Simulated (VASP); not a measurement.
# HfOs (Pm-3m) in VASP: single point with r2SCAN

Aim: the single point of HfOs with r2SCAN.

Everything below comes from runs of VASP 6.6.1. Logs are shortened: lines on timing, memory, paths and dates and some standing lists are left out, and cuts for length are marked.

### Step 1. The cell of the first run

The structure is cubic, space group Pm-3m (No. 221). The conventional cell has a = 3.210 Å, b = 3.210 Å, c = 3.210 Å, α = 90.00°, β = 90.00°, γ = 90.00°. Within 3.7 Å of Os (site symmetry m-3m) lie 8 Hf at 2.78 Å and 6 Os at 3.21 Å. Within 3.7 Å of Hf (site symmetry m-3m) lie 8 Os at 2.78 Å and 6 Hf at 3.21 Å.

### Step 2. Single point, r2SCAN

Contents of POSCAR:

```
HfOs
1.0
    3.2100500000      0.0000000000      0.0000000000
    0.0000000000      3.2100500000      0.0000000000
    0.0000000000      0.0000000000      3.2100500000
Os Hf
1 1
Direct
    0.5000000000      0.5000000000      0.5000000000
    0.0000000000      0.0000000000      0.0000000000
```

Contents of INCAR.step1:

```
SYSTEM = HfOs
PREC = Accurate
ENCUT = 520
ISMEAR = -1
SIGMA = 0.1
LREAL = .False.
LASPH = .True.
NELM = 100
NBANDS = 16
GGA = PE
ALGO = Normal
EDIFF = 1E-4
LWAVE = .True.
LCHARG = .False.
```

Contents of INCAR.step2:

```
SYSTEM = HfOs
PREC = Accurate
ENCUT = 520
EDIFF = 1E-7
ISMEAR = -1
SIGMA = 0.1
LREAL = .False.
LASPH = .True.
NELM = 100
ALGO = Normal
ISIF = 2
LWAVE = .False.
LCHARG = .True.
METAGGA = R2SCAN
LMIXTAU = .True.
LELF = .True.
LVHAR = .True.
NBANDS = 16
ISTART = 1
```

Contents of KPOINTS:

```
regular mesh
0
Gamma
  10 10 10
  0 0 0
```

Potentials or basis: VASP PAW PBE potentials, release 64 (Os, Hf_pv).

Started as:

```bash
$ cat potpaw_PBE.64/Os/POTCAR potpaw_PBE.64/Hf_pv/POTCAR > POTCAR
$ cp INCAR.step1 INCAR
$ mpirun -np 1 vasp_std > vasp.out
$ cp INCAR.step2 INCAR
$ mpirun -np 1 vasp_std > vasp.out
```

OUTCAR:

```text
SYSTEM = HfOs
   PREC = Accurate
   ENCUT = 520
   EDIFF = 1E-7
   ISMEAR = -1
   LREAL = .False.
   LASPH = .True.
   NELM = 100
   ISIF = 2
   METAGGA = R2SCAN
   ISTART = 1

 ion  position               nearest neighbor table
   1  0.500  0.500  0.500-   2 2.78   2 2.78   2 2.78   2 2.78   2 2.78   2 2.78   2 2.78   2 2.78

   2  0.000  0.000  0.000-   1 2.78   1 2.78   1 2.78   1 2.78   1 2.78   1 2.78   1 2.78   1 2.78

  LATTYP: Found a simple cubic cell.
 ALAT       =     3.2100500000

  Lattice vectors:

 A1 = (   3.2100500000,   0.0000000000,   0.0000000000)
 A2 = (   0.0000000000,   3.2100500000,   0.0000000000)
 A3 = (   0.0000000000,   0.0000000000,   3.2100500000)

Analysis of symmetry for initial positions (statically):
=====================================================================
 Subroutine PRICEL returns:
 Original cell was already a primitive cell.

 Routine SETGRP: Setting up the symmetry group for a
 simple cubic supercell.

 Subroutine GETGRP returns: Found 48 space group operations
 (whereof 48 operations were pure point group operations)
 out of a pool of 48 trial point group operations.

The static configuration has the point symmetry O_h .

Analysis of symmetry for dynamics (positions and initial velocities):
=====================================================================
 Subroutine PRICEL returns:
 Original cell was already a primitive cell.

 Routine SETGRP: Setting up the symmetry group for a
 simple cubic supercell.

 Subroutine GETGRP returns: Found 48 space group operations
 (whereof 48 operations were pure point group operations)
 out of a pool of 48 trial point group operations.

The dynamic configuration has the point symmetry O_h .

 Subroutine INISYM returns: Found 48 space group operations
 (whereof 48 operations are pure point group operations),
 and found     1 'primitive' translations

----------------------------------------------------------------------------------------

                                     Primitive cell

  volume of cell :      33.0777

  direct lattice vectors                    reciprocal lattice vectors
     3.210050000  0.000000000  0.000000000     0.311521627  0.000000000  0.000000000
     0.000000000  3.210050000  0.000000000     0.000000000  0.311521627  0.000000000
     0.000000000  0.000000000  3.210050000     0.000000000  0.000000000  0.311521627

  length of vectors
     3.210050000  3.210050000  3.210050000     0.311521627  0.311521627  0.311521627

  position of ions in fractional coordinates (direct lattice)
     0.500000000  0.500000000  0.500000000
     0.000000000  0.000000000  0.000000000

  ion indices of the primitive-cell ions
   primitive index   ion index
                 1           1
                 2           2

----------------------------------------------------------------------------------------

 KPOINTS: regular mesh

Automatic generation of k-mesh.
 Grid dimensions read from file:
 generate k-points for:   10   10   10

 Generating k-lattice:

  Cartesian coordinates                     Fractional coordinates (reciprocal lattice)
     0.031152163  0.000000000  0.000000000     0.100000000  0.000000000  0.000000000
     0.000000000  0.031152163  0.000000000     0.000000000  0.100000000  0.000000000
     0.000000000  0.000000000  0.031152163     0.000000000  0.000000000  0.100000000

  Length of vectors
     0.031152163  0.031152163  0.031152163

  Shift w.r.t. Gamma in fractional coordinates (k-lattice)
     0.000000000  0.000000000  0.000000000

 Subroutine IBZKPT returns following result:
 ===========================================

 Found     56 irreducible k-points:

 Following reciprocal coordinates:
            Coordinates               Weight
  0.000000  0.000000  0.000000      1.000000
  0.100000  0.000000  0.000000      6.000000
  0.200000  0.000000  0.000000      6.000000
  0.300000  0.000000  0.000000      6.000000
  0.400000  0.000000  0.000000      6.000000
  0.500000  0.000000  0.000000      3.000000
[... 16 lines left out ...]
  0.200000  0.100000  0.100000     24.000000
  0.300000  0.100000  0.100000     24.000000
 [... further k-points ...]
   k-points           NKPTS =     56   k-points in BZ     NKDIM =     56   number of bands    NBANDS=     16
   number of dos      NEDOS =    301   number of ions     NIONS =      2
   total plane-waves  NPLWV =  13824
   dimension x,y,z NGX =    24 NGY =   24 NGZ =   24
   dimension x,y,z NGXF=    48 NGYF=   48 NGZF=   48
   ions per type =               1   1
   NGX,Y,Z   is equivalent  to a cutoff of  12.43, 12.43, 12.43 a.u.
   NGXF,Y,Z  is equivalent  to a cutoff of  24.86, 24.86, 24.86 a.u.
 SYSTEM =  HfOs
   PREC   = accura    normal or accurate (medium, high low for compatibility)
   ISTART =      1    job   : 0-new  1-cont  2-samecut
   ICHARG =      0    charge: 1-file 2-atom 10-const
   ISPIN  =      1    spin polarized calculation?
   LNONCOLLINEAR =      F non collinear calculations
   LSORBIT =      F    spin-orbit coupling
   LASPH  =      T    aspherical Exc in radial PAW
   ENCUT  =  520.0 eV  38.22 Ry    6.18 a.u.   5.97  5.97  5.97*2*pi/ulx,y,z
   NELM   =    100;   NELMIN=  2; NELMDL=  0     # of ELM steps
   EDIFF  = 0.1E-06   stopping-criterion for ELM
   LREAL  =      F    real-space projection
   EDIFFG = 0.1E-05   stopping-criterion for IOM
   NSW    =      0    number of steps for IOM
   IBRION =     -1    ionic relax: 0-MD 1-quasi-New 2-CG
   NFREE  =      0    steps in history (QN), initial steepest desc. (CG)
   ISIF   =      2    stress and relaxation
   ISYM   =      2    0-nonsym 1-usesym 2-fastsym
   POTIM  = 0.5000    time-step for ionic-motion
   TEBEG  =    0.0;   TEEND  =   0.0 temperature during run
   PSTRESS=    0.0 pullay stress
   NELECT =      18.0000    total number of electrons
   NUPDOWN=      -1.0000    fix difference up-down
   EMIN   =  10.00;   EMAX   =-10.00  energy-range for DOS
   EFERMI =   0.00;   METHOD = LEGACY
   ISMEAR =    -1;   SIGMA  =   0.10  broadening in eV -4-tet -1-fermi 0-gaus
   EFERMI_NEDOS =   21; number of points for ismear=-14 and -15
   IALGO  =     38    algorithm
   IMIX   =      4    mixing-type and parameters
     AMIX     =   0.40;   BMIX     =  1.00
     AMIX_MAG =   1.60;   BMIX_MAG =  1.00
  volume/ion in A,a.u.               =      16.54       111.61
  Fermi-wavevector in a.u.,A,eV,Ry     =   1.336556  2.525725 24.305207  1.786382
  Thomas-Fermi vector in A             =   2.465174
   LORBIT       =      0    0 simple, 1 ext, 2 COOP (PROOUT), +10 PAW based schemes
   METAGGA = R2SCAN    functional components
   LHFCALC =     F    Hartree Fock is set to
   AEXX    =    0.0000 exact exchange contribution
   IVDW    =     0    specifies the selected vdW correction
   LEPSILON=     F    determine dielectric tensor
   LRPA    =     F    only Hartree local field effects (RPA)
 non-spin polarized calculation
  energy-cutoff  :      520.00
  volume of cell :       33.08
 maximum number of plane-waves:       912
 NGX is ok and might be reduce to    24
   NGX = 11   NGY = 11   NGZ = 11

 number of electron      17.9999999 magnetization

 Free energy of the ion-electron system (eV)
  ---------------------------------------------------
  ext. energy  EPLUGINS =         0.00000000
  ---------------------------------------------------
  free energy    TOTEN  =       -99.81186017 eV

  energy without entropy =      -99.80179926  energy(sigma->0) =      -99.80682971

 E-fermi :   7.3267     XC(G=0): -14.0005

 val. band max:        7.2480086320   @ k =   0.5000   0.4000   0.1000
 cond. band min:       7.3281666208   @ k =   0.4000   0.1000   0.0000
 fundamental gap:      0.0801579888
 Fermi energy:         7.3267139507

 k-point     1 :       0.0000    0.0000    0.0000
  band No.  band energies     occupation
      1     -24.1835      2.00000
      2     -24.1835      2.00000
      3     -24.1835      2.00000
      4      -2.3410      2.00000
      5       1.5722      2.00000
      6       1.5723      2.00000
[... 8 lines left out ...]
     15      15.8416      0.00000
     16      15.8416      0.00000

 k-point     2 :       0.1000    0.0000    0.0000
  band No.  band energies     occupation
      1     -24.2288      2.00000
      2     -24.1819      2.00000
      3     -24.1819      2.00000
      4      -2.0948      2.00000
      5       1.6872      2.00000
      6       1.7541      2.00000
[... 8 lines left out ...]
     15      15.0831      0.00000
     16      17.2697      0.00000

 k-point     3 :       0.2000    0.0000    0.0000
  band No.  band energies     occupation
      1     -24.3455      2.00000
      2     -24.1777      2.00000
      3     -24.1777      2.00000
      4      -1.3887      2.00000
      5       2.0227      2.00000
      6       2.2258      2.00000
[... 8 lines left out ...]
     15      13.7127      0.00000
     16      19.4218      0.00000

 k-point     4 :       0.3000    0.0000    0.0000
  band No.  band energies     occupation
      1     -24.4865      2.00000
      2     -24.1725      2.00000
      3     -24.1725      2.00000
      4      -0.3203      2.00000
      5       2.5417      2.00000
      6       2.7455      2.00000
[... 8 lines left out ...]
     15      13.1815      0.00000
     16      19.3566      0.00000
[... 324 lines left out ...]
 k-point    22 :       0.1000    0.1000    0.1000
  band No.  band energies     occupation
      1     -24.2364      2.00000
      2     -24.2174      2.00000
      3     -24.2174      2.00000
      4      -1.6279      2.00000
      5       2.0097      2.00000
      6       2.0097      2.00000
[... 8 lines left out ...]
     15      17.1958      0.00000
     16      17.1958      0.00000

 k-point    23 :       0.2000    0.1000    0.1000
  band No.  band energies     occupation
      1     -24.3384      2.00000
      2     -24.2188      2.00000
      3     -24.2133      2.00000
      4      -0.9740      2.00000
      5       2.3034      2.00000
      6       2.4853      2.00000
[... 8 lines left out ...]
     15      15.7896      0.00000
     16      18.4900      0.00000

 k-point    24 :       0.3000    0.1000    0.1000
  band No.  band energies     occupation
      1     -24.4738      2.00000
      2     -24.2083      2.00000
      3     -24.2081      2.00000
      4      -0.0036      2.00000
      5       2.7478      2.00000
      6       2.9609      2.00000
[... 8 lines left out ...]
     15      14.5660      0.00000
     16      19.3560      0.00000

 [... further k-points ...]

------------------------ aborting loop because EDIFF is reached ----------------------------------------

  FORCE on cell =-STRESS in cart. coord.  units (eV):
  Direction    XX          YY          ZZ          XY          YZ          ZX
  --------------------------------------------------------------------------------------
  -------------------------------------------------------------------------------------
  Total        1.3908034      1.3908034      1.3908034     -0.0000000     -0.0000000      0.0000000
  in kB       67.3660262     67.3660262     67.3660262     -0.0000000     -0.0000000      0.0000000
  external PRESSURE =      67.3660262 kB  Pullay stress =       0.0000000 kB

 VOLUME and BASIS-vectors are now :
 -----------------------------------------------------------------------------
  energy-cutoff  :      520.00
  volume of cell :       33.08
      direct lattice vectors                 reciprocal lattice vectors
     3.210050000  0.000000000  0.000000000     0.311521627  0.000000000  0.000000000
     0.000000000  3.210050000  0.000000000     0.000000000  0.311521627  0.000000000
     0.000000000  0.000000000  3.210050000     0.000000000  0.000000000  0.311521627

 POSITION                                       TOTAL-FORCE (eV/Angst)
 -----------------------------------------------------------------------------------
      1.60502      1.60502      1.60502         0.000000      0.000000      0.000000
      0.00000      0.00000      0.00000         0.000000      0.000000      0.000000
 -----------------------------------------------------------------------------------
    total drift:                                0.000000      0.000000     -0.000000

  FREE ENERGIE OF THE ION-ELECTRON SYSTEM (eV)
  ---------------------------------------------------
  free  energy   TOTEN  =       -99.8118601730 eV

  energy  without entropy=      -99.8017992563  energy(sigma->0) =      -99.80682971
```

Run time: 2 min. Hardware: 1 thread of Intel Xeon 8259CL, shared host; peak memory 0.17 GiB.

What came out:

```
Free energy            : -99.8119 eV
Pressure               : 6.7 GPa
Band gap on the k mesh : zero (bands 9 and 10 overlap by 1.63 eV)
```

Caveat: the cell stands under pressure; the PAW data sets were made with another functional, which shifts forces and pressure a little; spin-orbit coupling is left out, which moves the levels of the heavy elements.
